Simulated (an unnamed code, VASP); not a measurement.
# GaH3O3 (R-3) in two plane-wave programs, part 2 of 3

Wanted: the spread between two codes on one cell, functional and k mesh. Of the first pair: The structure shown is the start of the unnamed-code relaxation below; VASP solves that cell, so the two are compared at the walk's first step.

VASP 6.6.1 and the unnamed code.

So far: The structure; the unnamed code: relaxation, r2SCAN.

### Step 3. VASP: single point, r2SCAN, start cell, pair 1

Level of this step: r2SCAN; plane waves and PAW (Ga_d, H, O) (VASP).

The same cell, functional, mesh and smearing now go to VASP, with its own data sets.

Lines of VASP's logs that name or quote its potential files are left out.

INCAR reads:

```
SYSTEM = GaH3O3
PREC = Accurate
ENCUT = 580
EDIFF = 1E-06
NELM = 120
ISMEAR = -1
SIGMA = 0.01
LREAL = .FALSE.
ALGO = Normal
METAGGA = R2SCAN
LASPH = .TRUE.
NBANDS = 88
LORBIT = 11
LWAVE = .FALSE.
LCHARG = .FALSE.
ISIF = 2
GGA_COMPAT = .FALSE.
EFERMI = MIDGAP
LMIXTAU = .TRUE.
KPAR = 4
```

POSCAR reads:

```
GaH3O3
1.0
    5.2816120000      3.0493400000      2.1286060000
   -5.2816120000      3.0493400000      2.1286060000
    0.0000000000     -6.0986810000      2.1286060000
Ga H O
4 12 12
Direct
    0.4999999453      0.0000000000      0.9999998907
    0.4999999453      0.5000000000      0.4999998907
    0.9999999453      0.5000000000      0.9999998907
    0.9999999453      0.0000000000      0.4999998907
    0.1838813040      0.7319073679      0.5494705874
    0.9572760354      0.6560485100      0.6994290364
    0.0427238552      0.3439514900      0.3005707450
    0.8161185866      0.2680926321      0.4505291940
    0.2680925774      0.4505293033      0.8161185320
    0.3439514353      0.3005708543      0.0427238006
    0.6560484553      0.6994291457      0.9572759808
    0.7319073132      0.5494706967      0.1838812494
    0.6994290910      0.9572760901      0.6560484007
    0.5494706420      0.1838813587      0.7319072586
    0.4505292486      0.8161186413      0.2680925228
    0.3005707996      0.0427239099      0.3439513807
    0.1808369712      0.8598668386      0.6844842480
    0.8242713818      0.5148874779      0.6924182152
    0.1757285088      0.4851125222      0.3075815662
    0.8191629195      0.1401331614      0.3155155334
    0.1401331067      0.3155156427      0.8191628649
    0.4851124675      0.3075816755      0.1757284542
    0.5148874232      0.6924183245      0.8242713272
    0.8598667839      0.6844843573      0.1808369166
    0.6924182698      0.8242714365      0.5148873686
    0.6844843026      0.1808370259      0.8598667293
    0.3155155880      0.8191629742      0.1401330521
    0.3075816208      0.1757285635      0.4851124129
```

KPOINTS reads:

```
Automatic mesh
0
Gamma
5 5 5
0 0 0
```

Potentials, in the order of the species: Ga_d, H and O (PBE family, release 64).

On the command line:

```sh
> mpirun -np 4 vasp_std
```

Numbers of over 12 decimals in the logs are rounded to 6 here.

The log of the run:

```text
[banner, memory and clock lines left out]
running    4 mpi-ranks, on    1 nodes
 distrk:  each k-point on    1 cores,    4 groups
 distr:  one band on    1 cores,    1 groups

 POSCAR found type information on POSCAR GaH O
 POSCAR found :  3 types and      28 ions
|                                                                             |
|               ----> ADVICE to this user running VASP <----                  |
|                                                                             |
|     You have a (more or less) 'large supercell' and for larger cells it     |
|     might be more efficient to use real-space projection operators.         |
|     Therefore, try LREAL= Auto in the INCAR file.                           |
|     Mind: For very accurate calculation, you might also keep the            |
|     reciprocal projection scheme (i.e. LREAL=.FALSE.).                      |
|                                                                             |

|                                                                             |
|               ----> ADVICE to this user running VASP <----                  |
|                                                                             |
|     You enforced a specific xc type in the INCAR file but a different       |
|     [... a line on the potential file left out ...]
|     I HOPE YOU KNOW WHAT YOU ARE DOING!                                     |
|                                                                             |

 LDA part: xc-table for (None), standard interpolation
 POSCAR, INCAR and KPOINTS ok, starting setup
 FFT: planning ... GRIDC
 FFT: planning ... GRID_SOFT
 FFT: planning ... GRID
 WAVECAR not read
 entering main loop
       N       E                     dE             d eps       ncg     rms          rms(c)
DAV:   1     0.211701552136E+04    0.21170E+04   -0.65014E+04  5008   0.258E+03
DAV:   2     0.306143352457E+03   -0.18109E+04   -0.16420E+04  4200   0.830E+02
DAV:   3    -0.201940368810E+03   -0.50808E+03   -0.48922E+03  4752   0.284E+02
DAV:   4    -0.246900844632E+03   -0.44960E+02   -0.44405E+02  5152   0.923E+01
DAV:   5    -0.248735883486E+03   -0.18350E+01   -0.18296E+01  5624   0.190E+01    0.222E+01
DAV:   6    -0.210716645073E+03    0.38019E+02   -0.31332E+01  6352   0.498E+01    0.761E+00
DAV:   7    -0.196156459507E+03    0.14560E+02   -0.65754E+00  5304   0.128E+01    0.501E+00
DAV:   8    -0.216335489569E+03   -0.20179E+02   -0.91638E+00  5624   0.199E+01    0.357E+00
DAV:   9    -0.201185167994E+03    0.15150E+02   -0.34043E+00  4640   0.127E+01    0.105E+00
DAV:  10    -0.202820260194E+03   -0.16351E+01   -0.12028E+00  4232   0.604E+00    0.706E-01
DAV:  11    -0.196948927435E+03    0.58713E+01   -0.53975E-01  4568   0.418E+00    0.543E-01
DAV:  12    -0.199115595085E+03   -0.21667E+01   -0.19193E-01  4352   0.253E+00    0.623E-01
DAV:  13    -0.199378078360E+03   -0.26248E+00   -0.53621E-02  4536   0.135E+00    0.613E-01
DAV:  14    -0.198713984972E+03    0.66409E+00   -0.15277E+00  4192   0.655E+00    0.872E-01
[...]
DAV:  34    -0.199332154600E+03    0.64502E-05   -0.82854E-06  4520   0.163E-02    0.248E-02
DAV:  35    -0.199332164936E+03   -0.10336E-04   -0.51994E-06  5016   0.360E-02    0.171E-02
DAV:  36    -0.199332178527E+03   -0.13591E-04   -0.10004E-05  5480   0.250E-02    0.775E-03
DAV:  37    -0.199332182041E+03   -0.35142E-05   -0.14576E-06  3248   0.110E-02    0.432E-03
DAV:  38    -0.199332183290E+03   -0.12494E-05   -0.16243E-06  2752   0.607E-03    0.217E-03
DAV:  39    -0.199332184560E+03   -0.12696E-05   -0.29644E-07  2552   0.550E-03    0.100E-03
DAV:  40    -0.199332186164E+03   -0.16040E-05   -0.19550E-07  2552   0.390E-03    0.318E-04
DAV:  41    -0.199332187133E+03   -0.96866E-06   -0.11885E-07  2552   0.307E-03
   1 F= -.19933219E+03 E0= -.19933219E+03  d E =0.000000E+00
```

Parts of OUTCAR (step 3):

```text
ion  position               nearest neighbor table
   1  0.500  0.000  1.000-  17 1.97  20 1.97  22 1.98  23 1.98  27 2.03  26 2.03
   2  0.500  0.500  0.500-  25 1.99  28 1.99  18 1.99  19 1.99  23 1.99  22 1.99
   3  1.000  0.500  1.000-  26 1.97  27 1.97  19 1.98  18 1.98  21 2.03  24 2.03
   4  1.000  0.000  0.500-  24 1.97  21 1.97  28 1.98  25 1.98  20 2.03  17 2.03
   5  0.184  0.732  0.549-  17 0.99
   6  0.957  0.656  0.699-  18 0.99
   7  0.043  0.344  0.301-  19 0.99
   8  0.816  0.268  0.451-  20 0.99
   9  0.268  0.451  0.816-  21 0.99
  10  0.344  0.301  0.043-  22 0.99
  11  0.656  0.699  0.957-  23 0.99
  12  0.732  0.549  0.184-  24 0.99
  13  0.699  0.957  0.656-  25 0.99
  14  0.549  0.184  0.732-  26 0.99
  15  0.451  0.816  0.268-  27 0.99
  16  0.301  0.043  0.344-  28 0.99
  17  0.181  0.860  0.684-   5 0.99   1 1.97   4 2.03
  18  0.824  0.515  0.692-   6 0.99   3 1.98   2 1.99
  19  0.176  0.485  0.308-   7 0.99   3 1.98   2 1.99
  20  0.819  0.140  0.316-   8 0.99   1 1.97   4 2.03
  21  0.140  0.316  0.819-   9 0.99   4 1.97   3 2.03
  22  0.485  0.308  0.176-  10 0.99   1 1.98   2 1.99
  23  0.515  0.692  0.824-  11 0.99   1 1.98   2 1.99
  24  0.860  0.684  0.181-  12 0.99   4 1.97   3 2.03
  25  0.692  0.824  0.515-  13 0.99   4 1.98   2 1.99
  26  0.684  0.181  0.860-  14 0.99   3 1.97   1 2.03
  27  0.316  0.819  0.140-  15 0.99   3 1.97   1 2.03
  28  0.308  0.176  0.485-  16 0.99   4 1.98   2 1.99

  LATTYP: Found a trigonal (rhomboedric) cell.
 ALAT       =     6.4594793477
 COS(alpha) =    -0.3371128292

 Subroutine GETGRP returns: Found  6 space group operations
 (whereof  6 operations were pure point group operations)

The static configuration has the point symmetry S_6 .

 Found     23 irreducible k-points:

   k-points           NKPTS =     23   k-points in BZ     NKDIM =     23   number of bands    NBANDS=     88

   dimension x,y,z NGX =    54 NGY =   54 NGZ =   54
   dimension x,y,z NGXF=   108 NGYF=  108 NGZF=  108

   ENCUT  =  580.0 eV  42.63 Ry    6.53 a.u.  12.68 12.68 12.68*2*pi/ulx,y,z

   NELECT =     136.0000    total number of electrons

 k-points in reciprocal lattice and weights: Automatic mesh
   0.00000000  0.00000000  0.00000000       0.008
   0.20000000 -0.00000000  0.00000000       0.048
   0.40000000 -0.00000000 -0.00000000       0.048
   0.20000000  0.20000000  0.00000000       0.048
   0.40000000  0.20000000  0.00000000       0.048
  -0.40000000  0.00000000 -0.20000000       0.048
  -0.40000000  0.20000000  0.00000000       0.048
   0.40000000  0.00000000 -0.20000000       0.048
  -0.20000000  0.20000000  0.00000000       0.048
[...]
0.40000000  0.40000000  0.40000000       0.016
  -0.40000000  0.40000000  0.40000000       0.048

 average (electrostatic) potential at core
       1 -71.2079       2 -71.0890       3 -71.2079       4 -71.2079       5 -38.1872
       6 -37.9616       7 -37.9616       8 -38.1872       9 -38.1872      10 -37.9616
      11 -37.9616      12 -38.1872      13 -37.9616      14 -38.1872      15 -38.1872
      16 -37.9616      17 -76.1162      18 -75.9033      19 -75.9033      20 -76.1162
      21 -76.1162      22 -75.9033      23 -75.9033      24 -76.1162      25 -75.9033
      26 -76.1162      27 -76.1162      28 -75.9033

 E-fermi :   3.2756

 k-point     1 :       0.0000    0.0000    0.0000
  band No.  band energies     occupation
    ...
     64       0.5510      2.00000
     65       0.5510      2.00000
     66       0.6825      2.00000
     67       0.7412      2.00000
     68       0.7412      2.00000
     69       5.7313      0.00000
     70       9.7231      0.00000
     71      10.1342      0.00000
     72      10.1342      0.00000
     73      10.3615      0.00000
    ...

 k-point     2 :       0.2000   -0.0000    0.0000
  band No.  band energies     occupation
    ...
     64       0.5392      2.00000
     65       0.5517      2.00000
     66       0.6478      2.00000
     67       0.7106      2.00000
     68       0.7644      2.00000
     69       6.2578      0.00000
     70       9.5705      0.00000
     71       9.6897      0.00000
     72       9.9206      0.00000
     73      10.1320      0.00000
    ...

 k-point     3 :       0.4000   -0.0000   -0.0000
  band No.  band energies     occupation
    ...
     64       0.4507      2.00000
     65       0.5748      2.00000
     66       0.6167      2.00000
     67       0.7920      2.00000
     68       0.7990      2.00000
     69       7.3914      0.00000
     70       8.5893      0.00000
     71       9.7241      0.00000
     72       9.7523      0.00000
     73       9.9447      0.00000
    ...

  Total       -0.1154445     -0.1154446     -0.0368862     -0.0000013      0.0000000      0.0000000
  in kB       -0.8992181     -0.8992182     -0.2873132     -0.0000105      0.0000000      0.0000000
  external PRESSURE =      -0.6952498 kB  Pullay stress =       0.0000000 kB

  energy-cutoff  :      580.00
  volume of cell :      205.69
      direct lattice vectors                 reciprocal lattice vectors
     5.281612000  3.049340000  2.128606000     0.094668067  0.054656630  0.156597018
    -5.281612000  3.049340000  2.128606000    -0.094668067  0.054656630  0.156597018
     0.000000000 -6.098681000  2.128606000     0.000000000 -0.109313260  0.156596992

 POSITION                                       TOTAL-FORCE (eV/Angst)
 -----------------------------------------------------------------------------------
      2.64081     -4.57401      3.19291        -0.000000     -0.000000     -0.000000
     -0.00000     -0.00000      3.19291        -0.000000     -0.000000     -0.000000
      2.64081     -1.52467      5.32151        -0.000000     -0.000000     -0.000000
      5.28161     -0.00000      3.19291        -0.000000     -0.000000     -0.000000
     -2.89446     -0.55849      3.11896        -0.003276     -0.006907     -0.011152
      1.59097      0.65398      4.92294        -0.002646     -0.003407      0.000719
     -1.59097     -0.65398      1.46288         0.002646      0.003407     -0.000719
      2.89446      0.55849      3.26686         0.003276      0.006907      0.011152
     -0.96356     -2.78592      3.26686         0.004343     -0.006291      0.011152
      0.22912      1.70481      1.46288         0.001627     -0.003995     -0.000719
     -0.22912     -1.70481      4.92294        -0.001627      0.003995      0.000719
      0.96356      2.78592      3.11896        -0.004343      0.006291     -0.011152
     -1.36185      1.05083      4.92294         0.004273     -0.000588      0.000719
      1.93090     -2.22743      3.11896         0.007620      0.000616     -0.011152
     -1.93090      2.22743      3.26686        -0.007620     -0.000616      0.011152
      1.36185     -1.05083      1.46288        -0.004273      0.000588     -0.000719
     -3.58637     -1.00099      3.67225         0.004111     -0.007277      0.015896
      1.63405     -0.13929      4.32443        -0.001996      0.005865      0.001841
     -1.63405      0.13929      2.06139         0.001996     -0.005865     -0.001841
      3.58637      1.00099      2.71357        -0.004111      0.007277     -0.015896
     -0.92630     -3.60639      2.71357         0.008358     -0.000078     -0.015896
      0.93765      1.34548      2.06139        -0.006077      0.001203     -0.001841
     -0.93765     -1.34548      4.32443         0.006077     -0.001203      0.001841
      0.92630      3.60639      3.67225        -0.008358      0.000078      0.015896
     -0.69640      1.48477      4.32443        -0.004081     -0.004661      0.001841
      2.66007     -2.60539      3.67225         0.004247      0.007199      0.015896
     -2.66007      2.60539      2.71357        -0.004247     -0.007199     -0.015896
      0.69640     -1.48477      2.06139         0.004081      0.004661     -0.001841
 -----------------------------------------------------------------------------------
    total drift:                                0.004374     -0.007566      0.005251

  FREE ENERGIE OF THE ION-ELECTRON SYSTEM (eV)
  ---------------------------------------------------
  free  energy   TOTEN  =      -199.3321871325 eV

  energy  without entropy=     -199.3321871325  energy(sigma->0) =     -199.33218713

 total charge
# of ion       s       p       d       tot
------------------------------------------
    1        0.600   0.681  10.258  11.540
    2        0.598   0.678  10.258  11.534
    3        0.600   0.681  10.258  11.540
    4        0.600   0.681  10.258  11.540
    5        0.583   0.133   0.000   0.717
    6        0.577   0.137   0.000   0.714
    7        0.577   0.137   0.000   0.714
    8        0.583   0.133   0.000   0.717
    9        0.583   0.133   0.000   0.717
   10        0.577   0.137   0.000   0.714
   11        0.577   0.137   0.000   0.714
   12        0.583   0.133   0.000   0.717
   13        0.577   0.137   0.000   0.714
   14        0.583   0.133   0.000   0.717
   15        0.583   0.133   0.000   0.717
   16        0.577   0.137   0.000   0.714
   17        1.558   3.624   0.000   5.182
   18        1.557   3.624   0.000   5.181
   19        1.557   3.624   0.000   5.181
   20        1.558   3.624   0.000   5.182
   21        1.558   3.624   0.000   5.182
   22        1.557   3.624   0.000   5.181
   23        1.557   3.624   0.000   5.181
   24        1.558   3.624   0.000   5.182
   25        1.557   3.624   0.000   5.181
   26        1.558   3.624   0.000   5.182
   27        1.558   3.624   0.000   5.182
   28        1.557   3.624   0.000   5.181
--------------------------------------------------
tot         28.047  47.836  41.033 116.917

[... 3 further parts left out ...]
```

The run ends at a pressure of -0.07 GPa, with forces up to 0.018 eV/Å.

### Step 4. Comparison

Known differences besides the potentials themselves: VASP keeps PBE cores, the unnamed code makes them for the functional; the cutoff is 500 eV in the unnamed code and 580 eV in VASP. Total energies have different zeros and are not compared.

The largest component of a force difference here is 121 meV/Å.

### Step 5. The unnamed code: relaxation, r2SCAN

This run makes the geometry at which the two programs are then compared. The cell compared in this pair holds 206.69 Å³, against 205.69 Å³ for the pair before.

The structure compared here is the end of the unnamed-code relaxation.

This is the run of step 2 again, met here at its other cell.

(Part 2 of 3 ends here.)

[Lines on the potential files, build, host, timing and source positions are cut from VASP's logs without a mark.]

[Logs are printed without paths, hosts, clocks, repeated set-up lines and the standing remarks that a program may print on its own settings, such as how far it seeks lower states.]

[Hosts, paths, dates, database ids (printed as entryN), source tags and the programs' standing remarks are cut or masked in the printed files.]

[VASP runs that did not converge can be left out without a line of their own.]
